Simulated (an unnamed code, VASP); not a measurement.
# CaSi2 in two plane-wave programs, part 2 of 2

One calculation is typed for both programs; each brings its own data sets. How far apart do they land? The cell is taken from a series of runs on this material, whose earlier steps may have relaxed, scaled, displaced or heated it; both programs get it as it stands.

VASP 6.6.1 and the unnamed code.

So far: The starting structure; the unnamed code: zone-centre phonons, LDA.

### Step 3. VASP: zone-centre phonons, LDA

Level of this step: LDA; plane waves and PAW (Ca_sv, Si) (VASP).

The same cell, functional (in two slightly different forms), mesh and smearing now go to VASP, with its own data sets.

Lines of VASP's logs that name or quote its potential files are left out.

The input, INCAR:

```
SYSTEM = CaSi2
PREC = Accurate
ENCUT = 500
EDIFF = 1E-08
NELM = 120
ISMEAR = 1
SIGMA = 0.2
LREAL = .FALSE.
ALGO = Normal
GGA = PW92
NBANDS = 15
LORBIT = 11
LWAVE = .FALSE.
LCHARG = .FALSE.
ISIF = 2
IBRION = 8
LASPH = .TRUE.
GGA_COMPAT = .FALSE.
KPAR = 2
```

The input, POSCAR:

```
CaSi2
1.0
    1.8899241846      1.0911482368      5.1566485707
   -1.8899241846      1.0911482368      5.1566485707
    0.0000000000     -2.1822964735      5.1566485707
Ca Si
1 2
Direct
    0.0000000000      0.0000000000      0.0000000000
    0.8019715993      0.8019715993      0.8019715993
    0.1980284007      0.1980284007      0.1980284007
```

The input, KPOINTS:

```
Automatic mesh
0
Gamma
15 15 15
0 0 0
```

The projector-augmented-wave data sets are Ca_sv and Si (LDA family, release 64).

Run with:

```
$ mpirun -np 2 vasp_std
```

Numbers of over 12 decimals in the logs are rounded to 6 here.

What it wrote:

```text
[banner, memory and clock lines left out]
running    2 mpi-ranks, on    1 nodes
 distrk:  each k-point on    1 cores,    2 groups
 distr:  one band on    1 cores,    1 groups

 POSCAR found type information on POSCAR CaSi
 POSCAR found :  2 types and       3 ions
|                                                                             |
|               ----> ADVICE to this user running VASP <----                  |
|                                                                             |
|     You enforced a specific xc type in the INCAR file but a different       |
|     [... a line on the potential file left out ...]
|     I HOPE YOU KNOW WHAT YOU ARE DOING!                                     |
|                                                                             |

 LDA part: xc-table for (Slater(with rela. corr.)+PW92), standard interpolation
 POSCAR, INCAR and KPOINTS ok, starting setup
 FFT: planning ... GRIDC
 FFT: planning ... GRID_SOFT
 FFT: planning ... GRID
 WAVECAR not read
 entering main loop
       N       E                     dE             d eps       ncg     rms          rms(c)
DAV:   1     0.915946429974E+02    0.91595E+02   -0.80087E+03 10320   0.105E+03
DAV:   2    -0.121439971214E+02   -0.10374E+03   -0.10061E+03 12329   0.244E+02
DAV:   3    -0.156161925331E+02   -0.34722E+01   -0.34332E+01 16904   0.405E+01
DAV:   4    -0.157400449858E+02   -0.12385E+00   -0.12378E+00 13942   0.653E+00
DAV:   5    -0.157429042500E+02   -0.28593E-02   -0.28590E-02 16291   0.893E-01    0.575E+00
DAV:   6    -0.155283757101E+02    0.21453E+00   -0.15530E-01 13729   0.217E+00    0.339E+00
DAV:   7    -0.154475881928E+02    0.80788E-01   -0.17124E-01 13301   0.257E+00    0.370E-01
DAV:   8    -0.154465359556E+02    0.10522E-02   -0.22415E-02 13923   0.783E-01    0.152E-01
DAV:   9    -0.154466088917E+02   -0.72936E-04   -0.12669E-03 14158   0.214E-01    0.874E-02
DAV:  10    -0.154466276322E+02   -0.18741E-04   -0.21224E-04 13887   0.748E-02    0.217E-02
DAV:  11    -0.154466229227E+02    0.47095E-05   -0.21205E-05 14019   0.333E-02    0.108E-02
DAV:  12    -0.154466229961E+02   -0.73449E-07   -0.15213E-06 14437   0.679E-03    0.553E-03
DAV:  13    -0.154466229721E+02    0.24042E-07   -0.27430E-07 13785   0.355E-03    0.117E-03
DAV:  14    -0.154466229729E+02   -0.83378E-09   -0.16721E-08 12057   0.110E-03
   1 F= -.15446623E+02 E0= -.15446665E+02  d E =0.124874E-03
 Linear response reoptimize wavefunctions to high precision
DAV:   1    -0.154466229731E+02   -0.12960E-09   -0.21919E-09 12786   0.312E-04
DAV:   2    -0.154466229731E+02   -0.20918E-10   -0.20219E-10  7981   0.897E-05
 Linear response DOF=           4
 Linear response progress:
  Degree of freedom:   1/  4
       N       E                     dE             d eps       ncg     rms          rms(c)
RMM:   1    -0.442151430224E+00   -0.44215E+00    0.17631E+00 28984   0.130E+01
RMM:   2    -0.394356415614E+00    0.47795E-01   -0.13335E-01 45130   0.272E+00    0.192E-01
RMM:   3    -0.395103793103E+00   -0.74738E-03   -0.18631E-02 56430   0.732E-01    0.137E-01
RMM:   4    -0.395339310734E+00   -0.23552E-03   -0.29565E-03 66156   0.276E-01    0.550E-02
RMM:   5    -0.395364468735E+00   -0.25158E-04   -0.48025E-04 65485   0.990E-02    0.145E-02
RMM:   6    -0.395348021071E+00    0.16448E-04   -0.10574E-04 69025   0.400E-02    0.348E-03
RMM:   7    -0.395309363286E+00    0.38658E-04   -0.26620E-05 69952   0.186E-02    0.112E-03
RMM:   8    -0.395316893999E+00   -0.75307E-05   -0.32279E-05 69608   0.997E-03    0.154E-03
RMM:   9    -0.395307010656E+00    0.98833E-05   -0.39621E-05 69819   0.632E-03    0.426E-04
RMM:  10    -0.395308791736E+00   -0.17811E-05   -0.42949E-05 71839   0.403E-03    0.426E-04
RMM:  11    -0.395308125193E+00    0.66654E-06   -0.27612E-05 73077   0.269E-03    0.280E-04
RMM:  12    -0.395306841152E+00    0.12840E-05   -0.23046E-05 70539   0.198E-03    0.373E-05
RMM:  13    -0.395307455575E+00   -0.61442E-06   -0.16022E-05 72371   0.145E-03    0.761E-05
RMM:  14    -0.395307504980E+00   -0.49405E-07   -0.12230E-05 69367   0.114E-03    0.169E-05
RMM:  15    -0.395307410825E+00    0.94155E-07   -0.87181E-06 72337   0.904E-04    0.276E-05
RMM:  16    -0.395307536880E+00   -0.12606E-06   -0.71849E-06 72176   0.734E-04    0.218E-05
RMM:  17    -0.395307450837E+00    0.86043E-07   -0.52178E-06 65374   0.615E-04    0.309E-05
RMM:  18    -0.395307714926E+00   -0.26409E-06   -0.43526E-06 62767   0.522E-04    0.190E-05
RMM:  19    -0.395307873092E+00   -0.15817E-06   -0.31582E-06 65608   0.441E-04    0.131E-05
RMM:  20    -0.395307933424E+00   -0.60332E-07   -0.26152E-06 69837   0.371E-04    0.127E-05
RMM:  21    -0.395307917776E+00    0.15647E-07   -0.19983E-06 67084   0.317E-04    0.174E-05
RMM:  22    -0.395307962243E+00   -0.44466E-07   -0.16198E-06 64729   0.276E-04    0.169E-05
RMM:  23    -0.395307995461E+00   -0.33219E-07   -0.12594E-06 66434   0.240E-04    0.168E-05
RMM:  24    -0.395308002198E+00   -0.67368E-08   -0.10384E-06 60248   0.209E-04    0.184E-05
 first order change of Fermi-energy  -0.44885E-05
 force on displaced ion       1 direction 1 :  -2.676  -0.000  -0.000
 Linear response progress:
  Degree of freedom:   2/  4
       N       E                     dE             d eps       ncg     rms          rms(c)
RMM:   1    -0.457357708373E+00   -0.45736E+00    0.20927E+00 11155   0.137E+01
RMM:   2    -0.422103403034E+00    0.35254E-01   -0.13050E-01 17363   0.256E+00    0.219E-01
RMM:   3    -0.423003504651E+00   -0.90010E-03   -0.14571E-02 20264   0.656E-01    0.153E-01
RMM:   4    -0.422495085023E+00    0.50842E-03   -0.21993E-03 23511   0.288E-01    0.343E-02
RMM:   5    -0.422611127307E+00   -0.11604E-03   -0.57943E-04 23945   0.109E-01    0.388E-02
RMM:   6    -0.422469364803E+00    0.14176E-03   -0.99104E-05 24953   0.547E-02    0.514E-03
RMM:   7    -0.422466756310E+00    0.26085E-05   -0.45357E-05 26080   0.237E-02    0.654E-03
RMM:   8    -0.422444209223E+00    0.22547E-04   -0.19598E-05 26143   0.126E-02    0.176E-03
RMM:   9    -0.422436458114E+00    0.77511E-05   -0.13770E-05 27093   0.760E-03    0.938E-04
RMM:  10    -0.422435085364E+00    0.13727E-05   -0.96745E-06 27474   0.493E-03    0.647E-04
RMM:  11    -0.422431704048E+00    0.33813E-05   -0.75240E-06 26562   0.383E-03    0.759E-05
RMM:  12    -0.422432332864E+00   -0.62882E-06   -0.56247E-06 27856   0.289E-03    0.456E-05
RMM:  13    -0.422432791228E+00   -0.45836E-06   -0.45324E-06 26822   0.231E-03    0.377E-05
RMM:  14    -0.422432961952E+00   -0.17072E-06   -0.34759E-06 26262   0.190E-03    0.260E-05
[...]
RMM:  18    -0.422433704935E+00   -0.93509E-07   -0.14701E-06 26802   0.998E-04    0.371E-05
RMM:  19    -0.422433756881E+00   -0.51946E-07   -0.12095E-06 27253   0.862E-04    0.466E-05
RMM:  20    -0.422433829379E+00   -0.72498E-07   -0.97479E-07 25395   0.755E-04    0.517E-05
RMM:  21    -0.422433807302E+00    0.22077E-07   -0.79410E-07 24035   0.663E-04    0.657E-05
RMM:  22    -0.422433852712E+00   -0.45410E-07   -0.64120E-07 24525   0.584E-04    0.705E-05
RMM:  23    -0.422433818027E+00    0.34685E-07   -0.53391E-07 23783   0.520E-04    0.830E-05
RMM:  24    -0.422433907668E+00   -0.89641E-07   -0.42993E-07 23459   0.466E-04    0.803E-05
RMM:  25    -0.422433964739E+00   -0.57071E-07   -0.34478E-07 24667   0.412E-04    0.798E-05
 first order change of Fermi-energy  -0.57726E-04
 force on displaced ion       1 direction 3 :   0.000  -0.000  -6.600
 Linear response progress:
  Degree of freedom:   3/  4
       N       E                     dE             d eps       ncg     rms          rms(c)
RMM:   1    -0.223012473917E-01   -0.22301E-01   -0.13404E-02124490   0.710E-01
RMM:   2    -0.180139361803E-01    0.42873E-02   -0.23191E-03 99610   0.250E-01    0.856E-02
RMM:   3    -0.181319253979E-01   -0.11799E-03   -0.27580E-04102240   0.828E-02    0.490E-02
RMM:   4    -0.183891366345E-01   -0.25721E-03   -0.12597E-04107328   0.475E-02    0.782E-03
RMM:   5    -0.183651164800E-01    0.24020E-04   -0.19711E-05113844   0.158E-02    0.285E-03
RMM:   6    -0.183708889904E-01   -0.57725E-05   -0.35470E-06126439   0.603E-03    0.104E-03
RMM:   7    -0.183687440610E-01    0.21449E-05   -0.86383E-07129623   0.260E-03    0.269E-04
RMM:   8    -0.183694786220E-01   -0.73456E-06   -0.20824E-07135665   0.119E-03    0.703E-05
RMM:   9    -0.183690240615E-01    0.45456E-06    0.47680E-07134825   0.598E-04    0.387E-05
RMM:  10    -0.183693071653E-01   -0.28310E-06   -0.15914E-08137195   0.308E-04    0.133E-05
RMM:  11    -0.183692240497E-01    0.83116E-07    0.23719E-07139631   0.164E-04    0.694E-06
RMM:  12    -0.183692190887E-01    0.49610E-08    0.32742E-09139466   0.853E-05    0.253E-06
 first order change of Fermi-energy   0.21336E-05
 force on displaced ion       2 direction 1 :  -9.979   0.005  -0.000
 Linear response progress:
  Degree of freedom:   4/  4
       N       E                     dE             d eps       ncg     rms          rms(c)
RMM:   1    -0.279180984504E-01   -0.27918E-01   -0.65550E-03 24939   0.888E-01
RMM:   2    -0.237711336640E-01    0.41470E-02   -0.24304E-03 20845   0.273E-01    0.752E-02
RMM:   3    -0.237878126463E-01   -0.16679E-04   -0.47649E-04 21009   0.109E-01    0.436E-02
RMM:   4    -0.238969470735E-01   -0.10913E-03   -0.12959E-04 23623   0.473E-02    0.186E-02
RMM:   5    -0.239340654652E-01   -0.37118E-04   -0.24622E-05 23017   0.224E-02    0.410E-03
RMM:   6    -0.239430611640E-01   -0.89957E-05   -0.68187E-06 24798   0.101E-02    0.160E-03
RMM:   7    -0.239408691890E-01    0.21920E-05   -0.15444E-06 26252   0.460E-03    0.725E-04
RMM:   8    -0.239405781312E-01    0.29106E-06   -0.70188E-07 26515   0.218E-03    0.205E-04
RMM:   9    -0.239408331440E-01   -0.25501E-06   -0.41948E-07 26956   0.109E-03    0.718E-05
RMM:  10    -0.239407886169E-01    0.44527E-07   -0.22562E-07 27842   0.539E-04    0.434E-05
RMM:  11    -0.239407510854E-01    0.37531E-07    0.56725E-08 27260   0.286E-04    0.183E-05
RMM:  12    -0.239407388948E-01    0.12191E-07   -0.75532E-08 28038   0.149E-04    0.420E-06
RMM:  13    -0.239407222650E-01    0.16630E-07    0.19216E-09 28141   0.805E-05    0.563E-06
RMM:  14    -0.239407246324E-01   -0.23674E-08   -0.22601E-08 28092   0.421E-05    0.197E-06
 first order change of Fermi-energy   0.72461E+00
 force on displaced ion       2 direction 3 :   0.000  -0.000  -8.784
 Linear response finished
```

Hardware: 2 MPI ranks of Intel Xeon Platinum 8488C (Sapphire Rapids), shared host.

From OUTCAR (step 3):

```text
ion  position               nearest neighbor table
   1  0.000  0.000  0.000-   2 3.02   2 3.02   3 3.02   3 3.02   2 3.02   3 3.02   3 3.06   2 3.06

  LATTYP: Found a trigonal (rhomboedric) cell.
 ALAT       =     5.5994144676
 COS(alpha) =     0.7721581330

 Subroutine GETGRP returns: Found 12 space group operations
 (whereof 12 operations were pure point group operations)

The static configuration has the point symmetry D_3d.

 Found    344 irreducible k-points:

   k-points           NKPTS =    344   k-points in BZ     NKDIM =    344   number of bands    NBANDS=     15

   dimension x,y,z NGX =    42 NGY =   42 NGZ =   42
   dimension x,y,z NGXF=    84 NGYF=   84 NGZF=   84

   ENCUT  =  500.0 eV  36.75 Ry    6.06 a.u.  10.21 10.21 10.21*2*pi/ulx,y,z

   NELECT =      18.0000    total number of electrons

 k-points in reciprocal lattice and weights: Automatic mesh
   0.00000000  0.00000000  0.00000000       0.000
   0.06666667  0.00000000  0.00000000       0.002
   0.13333333  0.00000000  0.00000000       0.002
   0.20000000  0.00000000  0.00000000       0.002
   0.26666667  0.00000000  0.00000000       0.002
   0.33333333 -0.00000000  0.00000000       0.002
   0.40000000 -0.00000000  0.00000000       0.002
   0.46666667  0.00000000  0.00000000       0.002
   0.06666667  0.06666667  0.00000000       0.002
[...]
0.46666667  0.46666667  0.46666667       0.001
  -0.46666667  0.46666667  0.46666667       0.002

 average (electrostatic) potential at core
       1 -43.7649       2 -85.2891       3 -85.2891

  Total        0.0323884      0.0323884      0.0617619     -0.0000000      0.0000000      0.0000000
  in kB        0.8133038      0.8133038      1.5509007     -0.0000000      0.0000000      0.0000000
  external PRESSURE =       1.0591694 kB  Pullay stress =       0.0000000 kB

  energy-cutoff  :      500.00
  volume of cell :       63.80
      direct lattice vectors                 reciprocal lattice vectors
     1.889924185  1.091148237  5.156648571     0.264560877  0.152744294  0.064641468
    -1.889924185  1.091148237  5.156648571    -0.264560877  0.152744294  0.064641468
     0.000000000 -2.182296474  5.156648571     0.000000000 -0.305488587  0.064641468

 POSITION                                       TOTAL-FORCE (eV/Angst)
 -----------------------------------------------------------------------------------
      0.00000      0.00000      0.00000         0.000000      0.000000      0.000000
      0.00000      0.00000     12.40646         0.000000      0.000000      0.012736
      0.00000      0.00000      3.06349         0.000000     -0.000000     -0.012736
 -----------------------------------------------------------------------------------
    total drift:                               -0.000000     -0.000000      0.000000

 Eigenvectors and eigenvalues of the dynamical matrix
 ----------------------------------------------------

   1 f  =   12.731312 THz    79.993194 2PiTHz  424.670866 cm-1    52.652453 meV
             X         Y         Z           dx          dy          dz
      0.000000  0.000000  0.000000    -0.000000    0.000000   -0.000000
      0.000000  0.000000 12.406457    -0.000000   -0.707107   -0.000000
      0.000000  0.000000  3.063489     0.000000    0.707107    0.000000

   2 f  =   12.731312 THz    79.993194 2PiTHz  424.670866 cm-1    52.652453 meV
             X         Y         Z           dx          dy          dz
      0.000000  0.000000  0.000000    -0.000000   -0.000000   -0.000000
      0.000000  0.000000 12.406457    -0.707107    0.000000    0.000000
      0.000000  0.000000  3.063489     0.707107   -0.000000   -0.000000

   3 f  =   11.142051 THz    70.007573 2PiTHz  371.658828 cm-1    46.079801 meV
             X         Y         Z           dx          dy          dz
      0.000000  0.000000  0.000000     0.000000   -0.000000   -0.000000
      0.000000  0.000000 12.406457    -0.000000    0.000000   -0.707107
      0.000000  0.000000  3.063489     0.000000   -0.000000    0.707107

   4 f  =    8.305509 THz    52.185050 2PiTHz  277.041951 cm-1    34.348809 meV
             X         Y         Z           dx          dy          dz
      0.000000  0.000000  0.000000     0.000000    0.000000    0.763850
      0.000000  0.000000 12.406457    -0.000000   -0.000000   -0.456362
      0.000000  0.000000  3.063489    -0.000000   -0.000000   -0.456362

   5 f  =    5.287632 THz    33.223170 2PiTHz  176.376407 cm-1    21.867878 meV
             X         Y         Z           dx          dy          dz
      0.000000  0.000000  0.000000    -0.000000   -0.763957    0.000000
      0.000000  0.000000 12.406457     0.000000    0.456273   -0.000000
      0.000000  0.000000  3.063489     0.000000    0.456273   -0.000000

   6 f  =    5.287632 THz    33.223170 2PiTHz  176.376407 cm-1    21.867878 meV
             X         Y         Z           dx          dy          dz
      0.000000  0.000000  0.000000     0.763957   -0.000000   -0.000000
      0.000000  0.000000 12.406457    -0.456273    0.000000    0.000000
      0.000000  0.000000  3.063489    -0.456273    0.000000    0.000000

   7 f/i=    0.000180 THz     0.001130 2PiTHz    0.005999 cm-1     0.000744 meV
             X         Y         Z           dx          dy          dz
      0.000000  0.000000  0.000000     0.144368   -0.628910   -0.000000
      0.000000  0.000000 12.406457     0.120861   -0.526505   -0.000000
      0.000000  0.000000  3.063489     0.120861   -0.526505   -0.000000

   8 f/i=    0.000180 THz     0.001130 2PiTHz    0.005999 cm-1     0.000744 meV
             X         Y         Z           dx          dy          dz
      0.000000  0.000000  0.000000    -0.628910   -0.144368   -0.000000
      0.000000  0.000000 12.406457    -0.526505   -0.120861   -0.000000
      0.000000  0.000000  3.063489    -0.526505   -0.120861   -0.000000

   9 f/i=    0.001090 THz     0.006849 2PiTHz    0.036358 cm-1     0.004508 meV
             X         Y         Z           dx          dy          dz
      0.000000  0.000000  0.000000     0.000000   -0.000000    0.645394
      0.000000  0.000000 12.406457     0.000000   -0.000000    0.540124
      0.000000  0.000000  3.063489     0.000000   -0.000000    0.540124

 ELASTIC MODULI CONTR FROM IONIC RELAXATION (kBar)
 Direction    XX          YY          ZZ          XY          YZ          ZX
 --------------------------------------------------------------------------------
 XX        -132.9866    105.3218    -37.7146      0.0000     96.9539     -0.0000
 YY         105.3218   -132.9866    -37.7146     -0.0000    -96.9539      0.0000
 ZZ         -37.7146    -37.7146   -102.8309     -0.0000     -0.0000      0.0000
 XY           0.0000     -0.0000     -0.0000   -119.1542     -0.0000     99.6304
 YZ          96.9539    -96.9539     -0.0000     -0.0000    -78.8899      0.0000
 ZX          -0.0000      0.0000      0.0000     99.6304      0.0000    -83.3056
 --------------------------------------------------------------------------------
```

### Step 4. Comparison

Known differences besides the potentials themselves: the cutoff is 420 eV in the unnamed code and 500 eV in VASP; VASP's log shows a relativistic correction to its local exchange, the unnamed code's none. Total energies have different zeros and are not compared.

Compared:

```tsv
quantity	unnamed code	VASP	difference
optical mode 1 to 2 (cm⁻¹)	175.6	176.4	-0.42 %
optical mode 3 (cm⁻¹)	275.2	277.0	-0.67 %
optical mode 4 (cm⁻¹)	371.1	371.7	-0.16 %
optical mode 5 to 6 (cm⁻¹)	424.7	424.7	+0.00 %
```

Modes are paired by rising frequency, not by their patterns, so a pair may set unlike modes beside each other; they are those without the splitting of longitudinal modes.

### Step 5. Results

* r.m.s. difference of the optical zone-centre modes, each program's sorted by frequency (zone-centre phonons, LDA): 0.91 cm⁻¹
* difference in optical mode 3 (zone-centre phonons, LDA): -0.7 %

In words: The r.m.s. difference of the optical zone-centre modes, each program's sorted by frequency is 0.91 cm⁻¹ (zone-centre phonons, LDA). Among the rows given in per cent, the largest difference of the zone-centre phonons, LDA pair is in optical mode 3, -0.7 %. Such differences can come from data sets, numerical settings and the points named under the comparisons, not from the functional's error against experiment.

[Lines on the potential files, build, host, timing and source positions are cut from VASP's logs without a mark.]

[Logs are printed without paths, hosts, clocks, repeated set-up lines and the standing remarks that a program may print on its own settings, such as how far it seeks lower states.]

[Hosts, paths, dates, database ids (printed as entryN), source tags and the programs' standing remarks are cut or masked in the printed files.]

[VASP runs that did not converge can be left out without a line of their own.]
